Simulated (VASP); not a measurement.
The system is PrScO3.

```
CELL_PARAMETERS angstrom
5.78040 0.00000 0.00000
0.00000 8.02500 0.00000
0.00000 0.00000 5.60770
ATOMIC_POSITIONS crystal
Pr 0.44930 0.25000 0.48788
Pr 0.05070 0.75000 0.98788
Pr 0.94930 0.25000 0.01212
Pr 0.55070 0.75000 0.51212
Sc 0.00000 0.00000 0.50000
Sc 0.50000 0.00000 0.00000
Sc 0.50000 0.50000 0.00000
Sc 0.00000 0.50000 0.50000
O 0.03950 0.25000 0.60520
O 0.46050 0.75000 0.10520
O 0.53950 0.25000 0.89480
O 0.96050 0.75000 0.39480
O 0.19920 0.05550 0.19770
O 0.30080 0.94450 0.69770
O 0.69920 0.44450 0.30230
O 0.80080 0.55550 0.80230
O 0.80080 0.94450 0.80230
O 0.69920 0.05550 0.30230
O 0.30080 0.55550 0.69770
O 0.19920 0.44450 0.19770
```

* Program: VASP 6.6.1
* Task: relaxation of cell and atoms
* Functional: PBE
* Potentials or basis: VASP PAW PBE potentials, release 64 (Pr_3, Sc_sv, O), 4f in core
* Cutoff: 600 eV
* k mesh: 4 × 3 × 4
* Occupations: gaussian, width 0.05 eV
* Spin: no spin polarisation

At the start: pressure 4.8 GPa; volume 13.01 Å³/atom.

Q: How do energy, volume and symmetry change on relaxing?

A: Over 11 steps the energy falls by 6.2 meV/atom and the volume is 13.38 Å³/atom (+2.9 %); space group Pnma (No. 62, to 0.05 Å).

Step by step:
| step | energy change (eV) | largest force (eV/Å) | pressure (GPa) | volume (Å³) |
| --- | --- | --- | --- | --- |
| 1 | 0.0000 | 0.1593 | 4.83 | 260.13 |
| 2 | -0.0081 | 0.0863 | -4.33 | 275.18 |
| 3 | -0.1125 | 0.1080 | -0.08 | 267.64 |
| 4 | -0.1124 | 0.1087 | 0.01 | 267.49 |
| 5 | -0.1161 | 0.0908 | 0.03 | 267.48 |
| 6 | -0.1189 | 0.0618 | 0.09 | 267.45 |
| 7 | -0.1212 | 0.0386 | -0.12 | 267.79 |
| 8 | -0.1215 | 0.0374 | -0.22 | 267.95 |
| 9 | -0.1223 | 0.0321 | 0.24 | 267.21 |
| 10 | -0.1224 | 0.0292 | 0.13 | 267.39 |
| 11 | -0.1231 | 0.0131 | 0.02 | 267.59 |

Final structure:
```
Pr Sc O
1.0
     5.85524    0.00000    0.00000
     0.00000    8.10595    0.00000
     0.00000    0.00000    5.63800
Pr Sc O
4 4 12
Direct
  0.44492 0.25000 0.48493
  0.05508 0.75000 0.98493
  0.94492 0.25000 0.01507
  0.55508 0.75000 0.51507
  0.00000 0.00000 0.50000
  0.50000 0.00000 0.00000
  0.50000 0.50000 0.00000
  0.00000 0.50000 0.50000
  0.03926 0.25000 0.60676
  0.46074 0.75000 0.10676
  0.53926 0.25000 0.89324
  0.96074 0.75000 0.39324
  0.20063 0.05658 0.19979
  0.29937 0.94342 0.69979
  0.70063 0.44342 0.30021
  0.79937 0.55658 0.80021
  0.79937 0.94342 0.80021
  0.70063 0.05658 0.30021
  0.29937 0.55658 0.69979
  0.20063 0.44342 0.19979
```

The PBE cell relaxation behind this (20 atoms in its input) took 73 min of wall time on one MPI rank of AMD EPYC 9R45 (Zen 5). The command was `mpirun -np 1 vasp_std > vasp.out`. The host was shared, so the time is rough.
